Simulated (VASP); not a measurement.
# Ta3Ru2 (Pm) in VASP: single point with PBEsol

Aim: the single point of Ta3Ru2 with PBEsol.

All numbers are computed with VASP 6.6.1; they aren't measurements. Logs are shortened: lines on timing, memory, paths and dates and some standing lists are left out, and cuts for length are marked.

## (1) The cell of the first run

It takes space group Pm (No. 6, monoclinic). Conventional cell: a = 3.189 Å, b = 3.189 Å, c = 15.665 Å, α = 90.00°, β = 93.50°, γ = 90.00°. Ta (site symmetry m) has 4 Ru at 2.78 Å and 10 Ta at 2.79 to 3.41 Å within 3.7 Å. Within 3.2 Å of Ta (site symmetry m) lie 7 Ta at 2.37 to 3.19 Å and 4 Ru at 2.78 Å. Ta (site symmetry m) has 8 Ru at 2.71 to 2.72 Å and 6 Ta at 3.05 to 3.19 Å within 3.6 Å. Ta (site symmetry m) has 8 Ru at 2.72 Å and 6 Ta at 3.05 to 3.19 Å within 3.6 Å. Ta (site symmetry m) has 8 Ru at 2.71 to 2.72 Å and 6 Ta at 3.05 to 3.19 Å within 3.6 Å. Within 3.5 Å of Ta (site symmetry m) lie 12 Ta at 2.37 to 3.43 Å and 2 Ru at 3.26 to 3.40 Å. Ru (site symmetry m) has 9 Ta at 2.71 to 3.40 Å and 5 Ru at 3.03 to 3.19 Å within 3.6 Å. Within 3.6 Å of Ru (site symmetry m) lie 8 Ta at 2.72 Å and 6 Ru at 3.03 to 3.19 Å.

## (2) Single point, PBEsol (the part above a cut slid along it)

INCAR reads:

```
SYSTEM = Ta3Ru2
PREC = Accurate
ENCUT = 500
EDIFF = 1E-6
ISMEAR = 0
SIGMA = 0.15
LREAL = .False.
LASPH = .True.
NELM = 120
ALGO = Normal
ISIF = 2
LWAVE = .False.
LCHARG = .False.
GGA = PS
NBANDS = 72
GGA_COMPAT = .False.
```

KPOINTS reads:

```
Automatic mesh
0
Gamma
  12 12 3
  0 0 0
```

POSCAR reads:

```
Ta3Ru2
1.0
   -3.1889496264      0.0000000000      0.0000000000
    0.0000000000     -3.1889496264      0.0000000000
   -0.9566848879      0.0000000000     15.6359032188
Ta Ru
6 4
Direct
    0.7471581406      0.0000000000      0.8428061979
    0.9842818594      0.0000000000      0.0523938021
    0.9242942734      1.0000000000      0.2523524220
    0.8657200000      1.0000000000      0.4476000000
    0.8071457266      1.0000000000      0.6428475780
    0.2157200000      0.5000000000      0.9476000000
    0.4530893672      0.5000000000      0.1563687761
    0.3949424149      0.5000000000      0.3501919502
    0.3364975851      0.5000000000      0.5450080498
    0.2783506328      0.5000000000      0.7388312239
```

Potentials or basis: VASP PAW PBE potentials, release 64 (Ta_pv, Ru_pv).

On the command line:

```sh
> cat potpaw_PBE.64/Ta_pv/POTCAR potpaw_PBE.64/Ru_pv/POTCAR > POTCAR
> mpirun -np 1 vasp_std > vasp.out
```

OUTCAR:

```text
SYSTEM = Ta3Ru2
   PREC = Accurate
   ENCUT = 500
   EDIFF = 1E-6
   ISMEAR = 0
   LREAL = .False.
   LASPH = .True.
   NELM = 120
   ISIF = 2
   GGA = PS

 ion  position               nearest neighbor table
   1  0.747  0.000  0.843-  10 2.78  10 2.78  10 2.78  10 2.78   6 2.79   6 2.79   6 2.79   6 2.79
                             5 3.13   2 3.41
   2  0.984  0.000  0.052-   6 2.37   6 2.37   7 2.78   7 2.78   7 2.78   7 2.78   3 3.13   1 3.41
                             6 3.43   6 3.43
   3  0.924  0.000  0.252-   7 2.71   7 2.71   7 2.71   7 2.71   8 2.72   8 2.72   8 2.72   8 2.72
                             4 3.05   2 3.13
   4  0.866  0.000  0.448-   8 2.72   8 2.72   9 2.72   9 2.72   9 2.72   9 2.72   8 2.72   8 2.72
                             3 3.05   5 3.05
   5  0.807  0.000  0.643-  10 2.71  10 2.71  10 2.71  10 2.71   9 2.72   9 2.72   9 2.72   9 2.72
                             4 3.05   1 3.13
   6  0.216  0.500  0.948-   2 2.37   2 2.37   1 2.79   1 2.79   1 2.79   1 2.79  10 3.26   7 3.40
                             2 3.43   2 3.43
   7  0.453  0.500  0.156-   3 2.71   3 2.71   3 2.71   3 2.71   2 2.78   2 2.78   2 2.78   2 2.78
                             8 3.03   6 3.40
   8  0.395  0.500  0.350-   4 2.72   4 2.72   4 2.72   4 2.72   3 2.72   3 2.72   3 2.72   3 2.72
                             7 3.03   9 3.05
   9  0.336  0.500  0.545-   4 2.72   4 2.72   4 2.72   4 2.72   5 2.72   5 2.72   5 2.72   5 2.72
                            10 3.03   8 3.05
  10  0.278  0.500  0.739-   5 2.71   5 2.71   5 2.71   5 2.71   1 2.78   1 2.78   1 2.78   1 2.78
                             9 3.03   6 3.26

  LATTYP: Found a simple monoclinic cell.
 ALAT       =     3.1889496264
 B/A-ratio  =     1.0000000000
 C/A-ratio  =     4.9123207206
 COS(beta)  =    -0.0610709310

  Lattice vectors:

 A1 = (  -3.1889496264,   0.0000000000,   0.0000000000)
 A2 = (   0.0000000000,   3.1889496264,   0.0000000000)
 A3 = (   0.9566848879,   0.0000000000, -15.6359032188)

Analysis of symmetry for initial positions (statically):
=====================================================================
 Subroutine PRICEL returns:
 Original cell was already a primitive cell.

 Routine SETGRP: Setting up the symmetry group for a
 simple monoclinic supercell.

 Subroutine GETGRP returns: Found  2 space group operations
 (whereof  2 operations were pure point group operations)
 out of a pool of  4 trial point group operations.

The static configuration has the point symmetry C_1h.

Analysis of symmetry for dynamics (positions and initial velocities):
=====================================================================
[... 132 lines left out ...]
   ISIF   =      2    stress and relaxation
   ISYM   =      2    0-nonsym 1-usesym 2-fastsym
   POTIM  = 0.5000    time-step for ionic-motion
   TEBEG  =    0.0;   TEEND  =   0.0 temperature during run
   PSTRESS=    0.0 pullay stress
   NELECT =     122.0000    total number of electrons
   NUPDOWN=      -1.0000    fix difference up-down
   EMIN   =  10.00;   EMAX   =-10.00  energy-range for DOS
   EFERMI =   0.00;   METHOD = LEGACY
   ISMEAR =     0;   SIGMA  =   0.15  broadening in eV -4-tet -1-fermi 0-gaus
   EFERMI_NEDOS =   21; number of points for ismear=-14 and -15
   IALGO  =     38    algorithm
   IMIX   =      4    mixing-type and parameters
     AMIX     =   0.40;   BMIX     =  1.00
     AMIX_MAG =   1.60;   BMIX_MAG =  1.00
  volume/ion in A,a.u.               =      15.90       107.30
  Fermi-wavevector in a.u.,A,eV,Ry     =   1.498725  2.832180 30.561097  2.246177
  Thomas-Fermi vector in A             =   2.610447
   LORBIT       =      0    0 simple, 1 ext, 2 COOP (PROOUT), +10 PAW based schemes
   GGA     = PS    functional components
   LHFCALC =     F    Hartree Fock is set to
   AEXX    =    0.0000 exact exchange contribution
   IVDW    =     0    specifies the selected vdW correction
   LEPSILON=     F    determine dielectric tensor
   LRPA    =     F    only Hartree local field effects (RPA)
 non-spin polarized calculation
 Gauss-broadening in eV      SIGMA  =   0.15
  energy-cutoff  :      500.00
  volume of cell :      159.01
 maximum number of plane-waves:      4082
   NGX = 11   NGY = 11   NGZ = 57

 number of electron     121.9999990 magnetization

 Free energy of the ion-electron system (eV)
  ---------------------------------------------------
  ext. energy  EPLUGINS =         0.00000000
  ---------------------------------------------------
  free energy    TOTEN  =      -116.22931397 eV

  energy without entropy =     -116.11719059  energy(sigma->0) =     -116.17325228

 E-fermi :   8.7392     XC(G=0): -13.3472

 val. band max:        8.7374458370   @ k =   0.3333   0.4167   0.0000
 cond. band min:       8.7394941178   @ k =   0.0000   0.5000   0.0000
 fundamental gap:      0.0020482807
 Fermi energy:         8.7392292674

 k-point     1 :       0.0000    0.0000    0.0000
  band No.  band energies     occupation
      1     -34.4871      2.00000
      2     -34.4129      2.00000
      3     -34.4126      2.00000
      4     -34.4094      2.00000
      5     -34.3980      2.00000
      6     -34.3952      2.00000
[... 1789 lines left out ...]
     71      10.0611      0.00000
     72      10.1761      0.00000

 [... further k-points ...]
[... 5 lines left out ...]
  --------------------------------------------------------------------------------------
  -------------------------------------------------------------------------------------
  Total       -1.7268227      6.6579299      7.8583857      0.0000000      0.0000000      6.4476335
  in kB      -17.3996312     67.0859401     79.1818473      0.0000000      0.0000000     64.9669730
  external PRESSURE =      42.9560521 kB  Pullay stress =       0.0000000 kB

 VOLUME and BASIS-vectors are now :
 -----------------------------------------------------------------------------
  energy-cutoff  :      500.00
  volume of cell :      159.01
      direct lattice vectors                 reciprocal lattice vectors
    -3.188949626  0.000000000  0.000000000    -0.313582877  0.000000000 -0.019186611
     0.000000000 -3.188949626  0.000000000     0.000000000 -0.313582877  0.000000000
    -0.956684888  0.000000000 15.635903219     0.000000000  0.000000000  0.063955372

 POSITION                                       TOTAL-FORCE (eV/Angst)
 -----------------------------------------------------------------------------------
     -3.18895      0.00000     13.17804         0.369848      0.000000     -0.104612
     -3.18895      0.00000      0.81922         3.962065      0.000000      4.745316
     -3.18895      0.00000      3.94576        -0.138712      0.000000     -0.225264
     -3.18895      0.00000      6.99863         0.028528      0.000000     -0.054455
     -3.18895      0.00000     10.05150        -0.006225      0.000000      0.075327
     -1.59447     -1.59447     14.81658        -4.691390      0.000000     -4.691118
     -1.59447     -1.59447      2.44497         0.463845      0.000000      0.268315
     -1.59447     -1.59447      5.47557        -0.035865      0.000000     -0.010650
     -1.59447     -1.59447      8.52169        -0.041057      0.000000     -0.034511
     -1.59447     -1.59447     11.55229         0.088963      0.000000      0.031651
 -----------------------------------------------------------------------------------
    total drift:                                0.000026     -0.000000      0.000029

  FREE ENERGIE OF THE ION-ELECTRON SYSTEM (eV)
  ---------------------------------------------------
  free  energy   TOTEN  =      -116.2293139728 eV

  energy  without entropy=     -116.1171905878  energy(sigma->0) =     -116.17325228
```

OSZICAR:

```text
N       E                     dE             d eps       ncg     rms          rms(c)
[... 17 lines left out ...]
DAV:  18    -0.116238779394E+03    0.12712E-01   -0.30760E-02 24768   0.833E-01    0.164E+00
DAV:  19    -0.116230622443E+03    0.81570E-02   -0.25719E-02 24560   0.665E-01    0.539E-01
DAV:  20    -0.116229698068E+03    0.92437E-03   -0.53694E-03 24624   0.329E-01    0.296E-01
DAV:  21    -0.116229419418E+03    0.27865E-03   -0.16958E-03 24800   0.173E-01    0.110E-01
DAV:  22    -0.116229330795E+03    0.88623E-04   -0.38400E-04 24920   0.962E-02    0.509E-02
DAV:  23    -0.116229327667E+03    0.31285E-05   -0.85100E-05 23408   0.368E-02    0.467E-02
DAV:  24    -0.116229313863E+03    0.13804E-04   -0.64268E-05 24328   0.410E-02    0.629E-03
DAV:  25    -0.116229313973E+03   -0.10946E-06   -0.45663E-06 18968   0.929E-03
   1 F= -.11622931E+03 E0= -.11617325E+03  d E =-.112123E+00
```

stdout:

```text
POSCAR found type information on POSCAR TaRu
 POSCAR found :  2 types and      10 ions
 scaLAPACK will be used
 -----------------------------------------------------------------------------
|                                                                             |
|                                                                             |
|     You enforced a specific xc type in the INCAR file but a different       |
|     I HOPE YOU KNOW WHAT YOU ARE DOING!                                     |
|                                                                             |
 -----------------------------------------------------------------------------

 LDA part: xc-table for (Slater+PW92), standard interpolation
 POSCAR, INCAR and KPOINTS ok, starting setup
 FFT: planning ... GRIDC
 FFT: planning ... GRID_SOFT
 FFT: planning ... GRID
 WAVECAR not read
 entering main loop
```

It took 24 min on 1 thread of Intel Xeon 6975P-C (Granite Rapids), shared host; peak memory 0.99 GiB.

Results:

```
Free energy            : -116.2293 eV
Pressure               : 4.3 GPa
Largest force          : 6.634 eV/Å
Band gap on the k mesh : zero (bands 61 and 62 overlap by 0.57 eV)
```

Forces in eV/Å, atoms in the order of the input:
```
Ta   0.370  0.000 -0.105
Ta   3.962  0.000  4.745
Ta  -0.139  0.000 -0.225
Ta   0.029  0.000 -0.054
Ta  -0.006  0.000  0.075
Ta  -4.691  0.000 -4.691
Ru   0.464  0.000  0.268
Ru  -0.036  0.000 -0.011
Ru  -0.041  0.000 -0.035
Ru   0.089  0.000  0.032
```

Levels at points of the mesh, in eV from the Fermi level:
```csv
k point,band 57,band 58,band 59,band 60,band 61,band 62,band 63,band 64,band 65,band 66
"(0.00, 0.00, 0.00)",-1.79,-1.53,-1.36,-1.07,-0.23,0.05,0.17,0.31,0.64,0.78
"(0.50, 0.00, 0.00)",-0.92,-0.72,-0.43,-0.41,-0.05,-0.04,0.03,0.13,0.28,0.30
"(0.00, 0.50, 0.00)",-0.81,-0.60,-0.40,-0.03,-0.03,0.00,0.08,0.20,0.24,0.45
"(0.50, 0.50, 0.00)",-0.46,-0.40,-0.29,-0.28,-0.27,-0.18,-0.17,-0.05,0.10,0.24
```

Caveat: the cell differs from its parent crystal (the part above a cut slid along it); the stress differs along the axes, from -2 to 8 GPa; the PAW data sets were made with another functional, which shifts forces and pressure a little; spin-orbit coupling is left out, which moves the levels of the heavy elements.
